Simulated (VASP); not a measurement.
# Ca (P6_3/mmc) in VASP: single point with PBEsol

Aim: the single point of Ca with PBEsol.

Everything below comes from runs of VASP 6.6.1. Logs are shortened: lines on timing, memory, paths and dates and some standing lists are left out, and cuts for length are marked.

## Step 1: The cell of the first run

The structure is hexagonal, space group P6_3/mmc (No. 194). Conventional cell: a = 3.980 Å, b = 3.980 Å, c = 6.520 Å, α = 90.00°, β = 90.00°, γ = 120.00°. Ca (site symmetry -6m2) has 12 Ca at 3.98 to 3.99 Å within 5.2 Å.

This isn't the form of Ca at room conditions, which is fcc.

## Step 2: Single point, PBEsol

INCAR

```
SYSTEM = Ca
PREC     = Accurate       ! precision mode
ENCUT    = 520            ! plane-wave cutoff, eV
EDIFF    = 1E-7           ! SCF threshold, eV
ISMEAR   = 0              ! smearing method
SIGMA    = 0.1            ! smearing width, eV
LREAL    = .False.        ! projectors in reciprocal space
LASPH    = .True.         ! aspherical terms in the spheres
NELM     = 100            ! most SCF steps
ALGO     = Normal         ! electronic algorithm
ISIF     = 2              ! what is computed and relaxed
LWAVE    = .False.        ! write WAVECAR
LCHARG   = .False.        ! write CHGCAR
GGA      = PS             ! functional
NBANDS   = 17             ! bands
```

KPOINTS

```
regular mesh
0
Gamma
  6 6 4
  0 0 0
```

POSCAR

```
Ca
1.0
    3.9800000000      0.0000000000      0.0000000000
   -1.9900000000      3.4467811071      0.0000000000
    0.0000000000      0.0000000000      6.5200000000
Ca
2
Direct
    0.3333333333      0.6666666667      0.2500000000
    0.6666666667      0.3333333333      0.7500000000
```

Potentials or basis: VASP PAW PBE potentials, release 64 (Ca_sv).

On the command line:

```
$ cat potpaw_PBE.64/Ca_sv/POTCAR > POTCAR
$ mpirun -np 1 vasp_std > vasp.out
```

OUTCAR:

```text
SYSTEM = Ca
   PREC = Accurate
   ENCUT = 520
   EDIFF = 1E-7
   ISMEAR = 0
   LREAL = .False.
   LASPH = .True.
   NELM = 100
   ISIF = 2
   GGA = PS

 ion  position               nearest neighbor table
   1  0.333  0.667  0.250-
   2  0.667  0.333  0.750-

  LATTYP: Found a hexagonal cell.
 ALAT       =     3.9800000000
 C/A-ratio  =     1.6381909548

  Lattice vectors:

 A1 = (   3.9800000000,   0.0000000000,   0.0000000000)
 A2 = (  -1.9900000000,   3.4467811071,   0.0000000000)
 A3 = (   0.0000000000,   0.0000000000,   6.5200000000)

Analysis of symmetry for initial positions (statically):
=====================================================================
 Subroutine PRICEL returns:
 Original cell was already a primitive cell.

 Routine SETGRP: Setting up the symmetry group for a
 hexagonal supercell.

 Subroutine GETGRP returns: Found 24 space group operations
 (whereof 12 operations were pure point group operations)
 out of a pool of 24 trial point group operations.

The static configuration has the point symmetry D_3d.
 The point group associated with its full space group is D_6h.

Analysis of symmetry for dynamics (positions and initial velocities):
=====================================================================
 Subroutine PRICEL returns:
 Original cell was already a primitive cell.

 Routine SETGRP: Setting up the symmetry group for a
 hexagonal supercell.

 Subroutine GETGRP returns: Found 24 space group operations
 (whereof 12 operations were pure point group operations)
 out of a pool of 24 trial point group operations.

The dynamic configuration has the point symmetry D_3d.
 The point group associated with its full space group is D_6h.

 Subroutine INISYM returns: Found 24 space group operations
 (whereof 12 operations are pure point group operations),
 and found     1 'primitive' translations

----------------------------------------------------------------------------------------

                                     Primitive cell

  volume of cell :      89.4426

  direct lattice vectors                    reciprocal lattice vectors
     3.980000000  0.000000000  0.000000000     0.251256281  0.145062882  0.000000000
    -1.990000000  3.446781107  0.000000000     0.000000000  0.290125763  0.000000000
     0.000000000  0.000000000  6.520000000     0.000000000  0.000000000  0.153374233

  length of vectors
     3.980000000  3.980000000  6.520000000     0.290125763  0.290125763  0.153374233

  position of ions in fractional coordinates (direct lattice)
     0.333333333  0.666666667  0.250000000
     0.666666667  0.333333333  0.750000000

  ion indices of the primitive-cell ions
   primitive index   ion index
                 1           1
                 2           2

----------------------------------------------------------------------------------------

 KPOINTS: regular mesh

Automatic generation of k-mesh.
 Grid dimensions read from file:
 generate k-points for:    6    6    4

 Generating k-lattice:

  Cartesian coordinates                     Fractional coordinates (reciprocal lattice)
     0.041876047  0.024177147  0.000000000     0.166666667  0.000000000  0.000000000
     0.000000000  0.048354294  0.000000000     0.000000000  0.166666667  0.000000000
     0.000000000  0.000000000  0.038343558     0.000000000  0.000000000  0.250000000

  Length of vectors
     0.048354294  0.048354294  0.038343558

  Shift w.r.t. Gamma in fractional coordinates (k-lattice)
     0.000000000  0.000000000  0.000000000

 Subroutine IBZKPT returns following result:
 ===========================================

 Found     21 irreducible k-points:

 Following reciprocal coordinates:
            Coordinates               Weight
  0.000000  0.000000  0.000000      1.000000
  0.166667  0.000000  0.000000      6.000000
  0.333333  0.000000  0.000000      6.000000
  0.500000  0.000000  0.000000      3.000000
  0.166667  0.166667  0.000000      6.000000
  0.333333  0.166667  0.000000     12.000000
[... 13 lines left out ...]
  0.333333  0.166667  0.500000     12.000000
  0.333333  0.333333  0.500000      2.000000
   k-points           NKPTS =     21   k-points in BZ     NKDIM =     21   number of bands    NBANDS=     17
   number of dos      NEDOS =    301   number of ions     NIONS =      2
   total plane-waves  NPLWV =  43200
   dimension x,y,z NGX =    30 NGY =   30 NGZ =   48
   dimension x,y,z NGXF=    60 NGYF=   60 NGZF=   96
   ions per type =               2
   NGX,Y,Z   is equivalent  to a cutoff of  12.53, 12.53, 12.24 a.u.
   NGXF,Y,Z  is equivalent  to a cutoff of  25.06, 25.06, 24.48 a.u.
 SYSTEM =  Ca
   PREC   = accura    normal or accurate (medium, high low for compatibility)
   ISTART =      0    job   : 0-new  1-cont  2-samecut
   ICHARG =      2    charge: 1-file 2-atom 10-const
   ISPIN  =      1    spin polarized calculation?
   LNONCOLLINEAR =      F non collinear calculations
   LSORBIT =      F    spin-orbit coupling
   LASPH  =      T    aspherical Exc in radial PAW
   ENCUT  =  520.0 eV  38.22 Ry    6.18 a.u.   7.40  7.40 12.12*2*pi/ulx,y,z
   NELM   =    100;   NELMIN=  2; NELMDL= -5     # of ELM steps
   EDIFF  = 0.1E-06   stopping-criterion for ELM
   LREAL  =      F    real-space projection
   EDIFFG = 0.1E-05   stopping-criterion for IOM
   NSW    =      0    number of steps for IOM
   IBRION =     -1    ionic relax: 0-MD 1-quasi-New 2-CG
   NFREE  =      0    steps in history (QN), initial steepest desc. (CG)
   ISIF   =      2    stress and relaxation
   ISYM   =      2    0-nonsym 1-usesym 2-fastsym
   POTIM  = 0.5000    time-step for ionic-motion
   TEBEG  =    0.0;   TEEND  =   0.0 temperature during run
   PSTRESS=    0.0 pullay stress
   NELECT =      20.0000    total number of electrons
   NUPDOWN=      -1.0000    fix difference up-down
   EMIN   =  10.00;   EMAX   =-10.00  energy-range for DOS
   EFERMI =   0.00;   METHOD = LEGACY
   ISMEAR =     0;   SIGMA  =   0.10  broadening in eV -4-tet -1-fermi 0-gaus
   EFERMI_NEDOS =   21; number of points for ismear=-14 and -15
   IALGO  =     38    algorithm
   IMIX   =      4    mixing-type and parameters
     AMIX     =   0.40;   BMIX     =  1.00
     AMIX_MAG =   1.60;   BMIX_MAG =  1.00
  volume/ion in A,a.u.               =      44.72       301.79
  Fermi-wavevector in a.u.,A,eV,Ry     =   0.993657  1.877740 13.433783  0.987355
  Thomas-Fermi vector in A             =   2.125555
   LORBIT       =      0    0 simple, 1 ext, 2 COOP (PROOUT), +10 PAW based schemes
   GGA     = PS    functional components
   LHFCALC =     F    Hartree Fock is set to
   AEXX    =    0.0000 exact exchange contribution
   IVDW    =     0    specifies the selected vdW correction
   LEPSILON=     F    determine dielectric tensor
   LRPA    =     F    only Hartree local field effects (RPA)
 non-spin polarized calculation
 Gauss-broadening in eV      SIGMA  =   0.10
  energy-cutoff  :      520.00
  volume of cell :       89.44
 maximum number of plane-waves:      2436
 NGX is ok and might be reduce to    30
   NGX = 15   NGY = 15   NGZ = 25

 number of electron      20.0000006 magnetization

 Free energy of the ion-electron system (eV)
  ---------------------------------------------------
  ext. energy  EPLUGINS =         0.00000000
  ---------------------------------------------------
  free energy    TOTEN  =        -4.20738378 eV

  energy without entropy =       -4.19068508  energy(sigma->0) =       -4.19903443

 E-fermi :   1.7004     XC(G=0):  -7.6267

 val. band max:        1.6978103796   @ k =   0.3333   0.1667   0.0000
 cond. band min:       1.7419760702   @ k =   0.3333   0.0000   0.0000
 fundamental gap:      0.0441656905
 Fermi energy:         1.7004423997

 k-point     1 :       0.0000    0.0000    0.0000
  band No.  band energies     occupation
      1     -40.2896      2.00000
      2     -40.2792      2.00000
      3     -21.3940      2.00000
      4     -21.3075      2.00000
      5     -21.3075      2.00000
      6     -21.2918      2.00000
[... 9 lines left out ...]
     16       4.2024      0.00000
     17       4.5797      0.00000

 k-point     2 :       0.1667    0.0000    0.0000
  band No.  band energies     occupation
      1     -40.2872      2.00000
      2     -40.2780      2.00000
      3     -21.3844      2.00000
      4     -21.3291      2.00000
      5     -21.3142      2.00000
      6     -21.3140      2.00000
[... 9 lines left out ...]
     16       4.2599      0.00000
     17       4.3413      0.00000

 k-point     3 :       0.3333    0.0000    0.0000
  band No.  band energies     occupation
      1     -40.2820      2.00000
      2     -40.2761      2.00000
      3     -21.3730      2.00000
      4     -21.3613      2.00000
      5     -21.3572      2.00000
      6     -21.3272      2.00000
[... 9 lines left out ...]
     16       4.8263      0.00000
     17       5.0032      0.00000

 k-point     4 :       0.5000    0.0000    0.0000
  band No.  band energies     occupation
      1     -40.2790      2.00000
      2     -40.2755      2.00000
      3     -21.3952      2.00000
      4     -21.3782      2.00000
      5     -21.3445      2.00000
      6     -21.3336      2.00000
[... 9 lines left out ...]
     16       5.5753      0.00000
     17       5.6370      0.00000
[... 283 lines left out ...]
      1     -40.2799      2.00000
      2     -40.2799      2.00000
      3     -21.3659      2.00000
      4     -21.3659      2.00000
      5     -21.3221      2.00000
      6     -21.3221      2.00000
[... 9 lines left out ...]
     16       4.2980      0.00000
     17       5.1006      0.00000

 k-point    20 :       0.3333    0.1667    0.5000
  band No.  band energies     occupation
      1     -40.2773      2.00000
      2     -40.2773      2.00000
      3     -21.3884      2.00000
      4     -21.3884      2.00000
      5     -21.3368      2.00000
      6     -21.3368      2.00000
[... 9 lines left out ...]
     16       4.3217      0.00000
     17       5.3903      0.00000

 k-point    21 :       0.3333    0.3333    0.5000
  band No.  band energies     occupation
      1     -40.2764      2.00000
      2     -40.2764      2.00000
      3     -21.3793      2.00000
      4     -21.3793      2.00000
      5     -21.3603      2.00000
      6     -21.3603      2.00000
[... 9 lines left out ...]
     16       4.3623      0.00000
     17       5.3521      0.00000

------------------------ aborting loop because EDIFF is reached ----------------------------------------

  FORCE on cell =-STRESS in cart. coord.  units (eV):
  Direction    XX          YY          ZZ          XY          YZ          ZX
  --------------------------------------------------------------------------------------
  -------------------------------------------------------------------------------------
  Total       -0.8613289     -0.8613289     -0.6835689      0.0000000     -0.0000000      0.0000000
  in kB      -15.4289088    -15.4289088    -12.2447107      0.0000000     -0.0000000      0.0000000
  external PRESSURE =     -14.3675094 kB  Pullay stress =       0.0000000 kB

 VOLUME and BASIS-vectors are now :
 -----------------------------------------------------------------------------
  energy-cutoff  :      520.00
  volume of cell :       89.44
      direct lattice vectors                 reciprocal lattice vectors
     3.980000000  0.000000000  0.000000000     0.251256281  0.145062882  0.000000000
    -1.990000000  3.446781107  0.000000000     0.000000000  0.290125763  0.000000000
     0.000000000  0.000000000  6.520000000     0.000000000  0.000000000  0.153374233

 POSITION                                       TOTAL-FORCE (eV/Angst)
 -----------------------------------------------------------------------------------
     -0.00000      2.29785      1.63000        -0.000000      0.000000      0.000000
      1.99000      1.14893      4.89000         0.000000     -0.000000      0.000000
 -----------------------------------------------------------------------------------
    total drift:                                0.000000     -0.000000      0.000000

  FREE ENERGIE OF THE ION-ELECTRON SYSTEM (eV)
  ---------------------------------------------------
  free  energy   TOTEN  =        -4.2073837838 eV

  energy  without entropy=       -4.1906850837  energy(sigma->0) =       -4.19903443
```

Wall time 17 s (1 thread of Intel Xeon 6975P-C (Granite Rapids), shared host); peak memory 0.19 GiB.

What came out:

| Quantity | Value |
| --- | --- |
| Free energy | -4.2074 eV |
| Pressure | -1.4 GPa |
| Band gap on the k mesh | zero (bands 10 and 11 overlap by 0.39 eV) |

Stress tensor (GPa, compression positive):
```
-1.54  0.00  0.00
 0.00 -1.54  0.00
 0.00  0.00 -1.22
```

Caveat: the PAW data sets were made with another functional, which shifts forces and pressure a little.
